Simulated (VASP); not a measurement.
# ZrZnF6 (P1) in VASP: notebook

Runs on ZrZnF6. Level: PBEsol. Tasks: single point.

Program: VASP 6.6.1. These are calculated values, not measurements. Logs are shortened: lines on timing, memory, paths and dates and some standing lists are left out, and cuts for length are marked.

**1. The cell of the first run**

The typed cell holds 16 atoms: a = 5.773 Å, b = 5.773 Å, c = 8.164 Å, α = 90.00°, β = 90.00°, γ = 90.00°.

**2. Single point, PBEsol**

The input, INCAR:

```
SYSTEM = ZrZnF6
ALGO = Normal
EDIFF = 1E-6
ENCUT = 520
GGA = PS
ISIF = 2
ISMEAR = -1
LASPH = .True.
LCHARG = .True.
LELF = .True.
LREAL = Auto
LVHAR = .True.
LWAVE = .False.
NBANDS = 80
NELM = 60
PREC = Accurate
SIGMA = 0.1034
```

The input, KPOINTS:

```
Automatic mesh
0
Gamma
  2 2 1
  0.5 0.5 0
```

The input, POSCAR:

```
ZrZnF6
1.0
    4.0819139707      0.0000000000     -4.0819139707
   -4.0819139707      0.0000000000     -4.0819139707
    0.0000000000      8.1638279415      0.0000000000
Zr Zn F
2 2 12
Direct
    0.4905713384      0.4832581025      0.4987102900
   -0.0185252557      0.0007037140      0.0147990625
    0.4711680633      0.4956215429     -0.0264955364
   -0.0033336077     -0.0440791994      0.4867302482
    0.2568120023      0.7668599883     -0.0162268241
    0.7913199600      0.2739325248      0.5345567093
    0.7313215128      0.2605751879      0.0164356722
    0.2413457283      0.7251393638      0.4440655812
    0.5232573531      0.4560481954      0.7492866145
    0.0095598536      0.0205132937      0.2467235976
    0.5857306198      0.5073198541      0.2750011411
   -0.0337031846      0.0282376113      0.7710096348
    0.7503420018      0.7427193522     -0.0041062845
    0.2694342673      0.1940669269      0.4697880734
    0.1863277878      0.2904061694      0.0272782574
    0.7849568911      0.7295054529      0.5380771167
```

Potentials or basis: VASP PAW PBE potentials, release 64 (Zr_sv, Zn, F).

On the command line:

```bash
cat potpaw_PBE.64/Zr_sv/POTCAR potpaw_PBE.64/Zn/POTCAR potpaw_PBE.64/F/POTCAR > POTCAR
mpirun -np 1 vasp_std > vasp.out
```

OUTCAR:

```text
SYSTEM = ZrZnF6
   EDIFF = 1E-6
   ENCUT = 520
   GGA = PS
   ISIF = 2
   ISMEAR = -1
   LASPH = .True.
   LREAL = Auto
   NELM = 60
   PREC = Accurate

 ion  position               nearest neighbor table
   1  0.491  0.483  0.499-  11 1.91   8 2.05   9 2.06  14 2.11   6 2.14  16 2.24
   2  0.981  0.001  0.015-  10 1.90  12 2.00  13 2.01  15 2.05   7 2.08   5 2.10
   3  0.471  0.496  0.974-   9 1.87   5 2.00   7 2.05  15 2.07  13 2.16
   4  0.997  0.956  0.487-  16 1.84   8 1.97  10 2.00  14 2.09   6 2.22  12 2.36
   5  0.257  0.767  0.984-   3 2.00   2 2.10
   6  0.791  0.274  0.535-   1 2.14   4 2.22
   7  0.731  0.261  0.016-   3 2.05   2 2.08
   8  0.241  0.725  0.444-   4 1.97   1 2.05
   9  0.523  0.456  0.749-   3 1.87   1 2.06
  10  0.010  0.021  0.247-   2 1.90   4 2.00
  11  0.586  0.507  0.275-   1 1.91
  12  0.966  0.028  0.771-   2 2.00   4 2.36
  13  0.750  0.743  0.996-   2 2.01   3 2.16
  14  0.269  0.194  0.470-   4 2.09   1 2.11
  15  0.186  0.290  0.027-   2 2.05   3 2.07
  16  0.785  0.730  0.538-   4 1.84   1 2.24

  LATTYP: Found a simple tetragonal cell.
 ALAT       =     5.7726980978
 C/A-ratio  =     1.4142135624

  Lattice vectors:

 A1 = (   4.0819139707,   0.0000000000,  -4.0819139707)
 A2 = (  -4.0819139707,   0.0000000000,  -4.0819139707)
 A3 = (   0.0000000000,   8.1638279415,   0.0000000000)

Analysis of symmetry for initial positions (statically):
=====================================================================
 Subroutine PRICEL returns:
 Original cell was already a primitive cell.

 Routine SETGRP: Setting up the symmetry group for a
 simple tetragonal supercell.

 Subroutine GETGRP returns: Found  1 space group operations
 (whereof  1 operations were pure point group operations)
 out of a pool of 16 trial point group operations.

The static configuration has the point symmetry C_1 .

Analysis of symmetry for dynamics (positions and initial velocities):
=====================================================================
 Subroutine PRICEL returns:
 Original cell was already a primitive cell.

 Routine SETGRP: Setting up the symmetry group for a
 simple tetragonal supercell.

 Subroutine GETGRP returns: Found  1 space group operations
 (whereof  1 operations were pure point group operations)
 out of a pool of 16 trial point group operations.

The dynamic configuration has the point symmetry C_1 .

 Subroutine INISYM returns: Found  1 space group operations
 (whereof  1 operations are pure point group operations),
 and found     1 'primitive' translations

----------------------------------------------------------------------------------------

                                     Primitive cell

  volume of cell :     272.0518

  direct lattice vectors                    reciprocal lattice vectors
     4.081913971  0.000000000 -4.081913971     0.122491558  0.000000000 -0.122491558
    -4.081913971  0.000000000 -4.081913971    -0.122491558  0.000000000 -0.122491558
     0.000000000  8.163827941  0.000000000     0.000000000  0.122491558  0.000000000

  length of vectors
     5.772698098  5.772698098  8.163827941     0.173229222  0.173229222  0.122491558

  position of ions in fractional coordinates (direct lattice)
     0.490571338  0.483258103  0.498710290
     0.981474744  0.000703714  0.014799063
     0.471168063  0.495621543  0.973504464
     0.996666392  0.955920801  0.486730248
     0.256812002  0.766859988  0.983773176
     0.791319960  0.273932525  0.534556709
[... 8 lines left out ...]
     0.186327788  0.290406169  0.027278257
     0.784956891  0.729505453  0.538077117

  ion indices of the primitive-cell ions
   primitive index   ion index
                 1           1
                 2           2
                 3           3
                 4           4
                 5           5
                 6           6
[... 8 lines left out ...]
                15          15
                16          16

----------------------------------------------------------------------------------------

 KPOINTS: Automatic mesh

Automatic generation of k-mesh.
 Grid dimensions read from file:
 generate k-points for:    2    2    1

 Generating k-lattice:

  Cartesian coordinates                     Fractional coordinates (reciprocal lattice)
     0.061245779  0.000000000 -0.061245779     0.500000000  0.000000000  0.000000000
    -0.061245779  0.000000000 -0.061245779     0.000000000  0.500000000  0.000000000
     0.000000000  0.122491558  0.000000000     0.000000000  0.000000000  1.000000000

  Length of vectors
     0.086614611  0.086614611  0.122491558

  Shift w.r.t. Gamma in fractional coordinates (k-lattice)
     0.500000000  0.500000000  0.000000000

 Subroutine IBZKPT returns following result:
 ===========================================

 Found      2 irreducible k-points:

 Following reciprocal coordinates:
            Coordinates               Weight
  0.250000  0.250000  0.000000      2.000000
 -0.250000  0.250000  0.000000      2.000000
   k-points           NKPTS =      2   k-points in BZ     NKDIM =      2   number of bands    NBANDS=     80
   number of dos      NEDOS =    301   number of ions     NIONS =     16
   total plane-waves  NPLWV = 147456
   dimension x,y,z NGX =    48 NGY =   48 NGZ =   64
   dimension x,y,z NGXF=    96 NGYF=   96 NGZF=  128
   ions per type =               2   2  12
   NGX,Y,Z   is equivalent  to a cutoff of  13.82, 13.82, 13.03 a.u.
   NGXF,Y,Z  is equivalent  to a cutoff of  27.65, 27.65, 26.07 a.u.
 SYSTEM =  ZrZnF6
   PREC   = accura    normal or accurate (medium, high low for compatibility)
   ISTART =      0    job   : 0-new  1-cont  2-samecut
   ICHARG =      2    charge: 1-file 2-atom 10-const
   ISPIN  =      1    spin polarized calculation?
   LNONCOLLINEAR =      F non collinear calculations
   LSORBIT =      F    spin-orbit coupling
   LASPH  =      T    aspherical Exc in radial PAW
   ENCUT  =  520.0 eV  38.22 Ry    6.18 a.u.  10.73 10.73 15.18*2*pi/ulx,y,z
   NELM   =     60;   NELMIN=  2; NELMDL= -5     # of ELM steps
   EDIFF  = 0.1E-05   stopping-criterion for ELM
   LREAL  =      T    real-space projection
   EDIFFG = 0.1E-04   stopping-criterion for IOM
   NSW    =      0    number of steps for IOM
   IBRION =     -1    ionic relax: 0-MD 1-quasi-New 2-CG
   NFREE  =      0    steps in history (QN), initial steepest desc. (CG)
   ISIF   =      2    stress and relaxation
   ISYM   =      2    0-nonsym 1-usesym 2-fastsym
   POTIM  = 0.5000    time-step for ionic-motion
   TEBEG  =    0.0;   TEEND  =   0.0 temperature during run
   PSTRESS=    0.0 pullay stress
   NELECT =     132.0000    total number of electrons
   NUPDOWN=      -1.0000    fix difference up-down
   EMIN   =  10.00;   EMAX   =-10.00  energy-range for DOS
   EFERMI =   0.00;   METHOD = LEGACY
   ISMEAR =    -1;   SIGMA  =   0.10  broadening in eV -4-tet -1-fermi 0-gaus
   EFERMI_NEDOS =   21; number of points for ismear=-14 and -15
   IALGO  =     38    algorithm
   IMIX   =      4    mixing-type and parameters
     AMIX     =   0.40;   BMIX     =  1.00
     AMIX_MAG =   1.60;   BMIX_MAG =  1.00
  volume/ion in A,a.u.               =      17.00       114.74
  Fermi-wavevector in a.u.,A,eV,Ry     =   1.286419  2.430979 22.515910  1.654873
  Thomas-Fermi vector in A             =   2.418494
   LORBIT       =      0    0 simple, 1 ext, 2 COOP (PROOUT), +10 PAW based schemes
   GGA     = PS    functional components
   LHFCALC =     F    Hartree Fock is set to
   AEXX    =    0.0000 exact exchange contribution
   IVDW    =     0    specifies the selected vdW correction
   LEPSILON=     F    determine dielectric tensor
   LRPA    =     F    only Hartree local field effects (RPA)
 non-spin polarized calculation
  energy-cutoff  :      520.00
  volume of cell :      272.05
 maximum number of plane-waves:      7331
 NGX is ok and might be reduce to    42
   NGX = 21   NGY = 21   NGZ = 31

 number of electron     131.9999998 magnetization

 Free energy of the ion-electron system (eV)
  ---------------------------------------------------
  ext. energy  EPLUGINS =         0.00000000
  ---------------------------------------------------
  free energy    TOTEN  =       -93.80380383 eV

  energy without entropy =      -93.80380383  energy(sigma->0) =      -93.80380383

 E-fermi :  -0.0798     XC(G=0):  -8.2088

 val. band max:       -2.7078128054   @ k =   0.2500   0.2500   0.0000
 cond. band min:       2.5744957939   @ k =   0.2500   0.2500   0.0000
 fundamental gap:      5.2823085993
 Fermi energy:        -0.0797644178

 k-point     1 :       0.2500    0.2500    0.0000
  band No.  band energies     occupation
      1     -50.1343      2.00000
      2     -49.3794      2.00000
      3     -28.8297      2.00000
      4     -28.4368      2.00000
      5     -28.3609      2.00000
      6     -28.3122      2.00000
[... 70 lines left out ...]
     77       6.5583      0.00000
     78       6.6738      0.00000

 k-point     2 :      -0.2500    0.2500    0.0000
  band No.  band energies     occupation
      1     -50.1343      2.00000
      2     -49.3794      2.00000
      3     -28.8297      2.00000
      4     -28.4372      2.00000
      5     -28.3609      2.00000
      6     -28.3116      2.00000
[... 70 lines left out ...]
     77       6.3777      0.00000
     78       6.5973      0.00000
 [bands above 78 left out]

------------------------ aborting loop because EDIFF is reached ----------------------------------------

  FORCE on cell =-STRESS in cart. coord.  units (eV):
  Direction    XX          YY          ZZ          XY          YZ          ZX
  --------------------------------------------------------------------------------------
  -------------------------------------------------------------------------------------
  Total      -11.1485407      4.6326080     -9.8713099     -1.1344551      1.7574037      0.7799041
  in kB      -65.6564011     27.2825277    -58.1344859     -6.6810753     10.3497672      4.5930402
  external PRESSURE =     -32.1694531 kB  Pullay stress =       0.0000000 kB

 VOLUME and BASIS-vectors are now :
 -----------------------------------------------------------------------------
  energy-cutoff  :      520.00
  volume of cell :      272.05
      direct lattice vectors                 reciprocal lattice vectors
     4.081913971  0.000000000 -4.081913971     0.122491558  0.000000000 -0.122491558
    -4.081913971  0.000000000 -4.081913971    -0.122491558  0.000000000 -0.122491558
     0.000000000  8.163827941  0.000000000     0.000000000  0.122491558  0.000000000

 POSITION                                       TOTAL-FORCE (eV/Angst)
 -----------------------------------------------------------------------------------
      0.02985      4.07139     -3.97509         2.183956      0.339202     -0.185420
      4.00342      0.12082     -4.00917        -0.724232     -3.084803     -0.041872
     -0.09982      7.94752     -3.94635         0.291608      1.382802     -0.216971
      0.16632      3.97358     -7.97029        -1.371697      0.798908     -1.483699
     -2.08197      8.03135     -4.17854        -0.455159      0.258661     -0.011923
      2.11193      4.36403     -4.34827        -0.734747     -0.906100      0.867893
[... 8 lines left out ...]
     -0.42484      0.22269     -1.94599         0.595288     -0.327145     -0.688273
      0.22635      4.39277     -6.18191        -0.684917     -0.098211      1.948849
 -----------------------------------------------------------------------------------
    total drift:                                0.004876      0.000055     -0.003004

  FREE ENERGIE OF THE ION-ELECTRON SYSTEM (eV)
  ---------------------------------------------------
  free  energy   TOTEN  =       -93.8038038349 eV

  energy  without entropy=      -93.8038038348  energy(sigma->0) =      -93.80380383
```

Wall time 3.2 min (1 thread of Intel Xeon 8259CL, shared host); peak memory 0.37 GiB.

What came out:

```
Free energy            : -93.8038 eV
Pressure               : -3.2 GPa
Largest force          : 3.169 eV/Å
Band gap on the k mesh : 5.28 eV
```

Forces on the atoms (eV/Å):
```
Zr   2.184  0.339 -0.185
Zr  -0.724 -3.085 -0.042
Zn   0.292  1.383 -0.217
Zn  -1.372  0.799 -1.484
F   -0.455  0.259 -0.012
F   -0.735 -0.906  0.868
F    0.319  0.058  0.575
F    1.205  0.634 -0.060
F   -0.664 -1.169  0.282
F    0.080  1.830  0.467
F   -0.195 -0.438  0.222
F    0.600 -0.085 -0.189
F   -0.191  0.266  0.109
F   -0.253  0.541 -1.595
F    0.595 -0.327 -0.688
F   -0.685 -0.098  1.949
```

Stress tensor (GPa, compression positive):
```
-6.57 -0.67  0.46
-0.67  2.73  1.03
 0.46  1.03 -5.81
```

Levels at points of the mesh, in eV from the valence-band top:
| k point | band 63 | band 64 | band 65 | band 66 | band 67 | band 68 | band 69 | band 70 |
| --- | --- | --- | --- | --- | --- | --- | --- | --- |
| (0.25, 0.25, 0.00) | -0.47 | -0.39 | -0.09 | 0.00 | 5.28 | 5.59 | 5.74 | 6.06 |

Caveat: the k points lie up to 0.77 Å⁻¹ apart; the atoms stand as in a frame of molecular dynamics; the PAW data sets were made with another functional, which shifts forces and pressure a little; a shifted mesh leaves out Γ, where band edges can lie. A k mesh can miss the band edges.

[end of part 1 of 2]
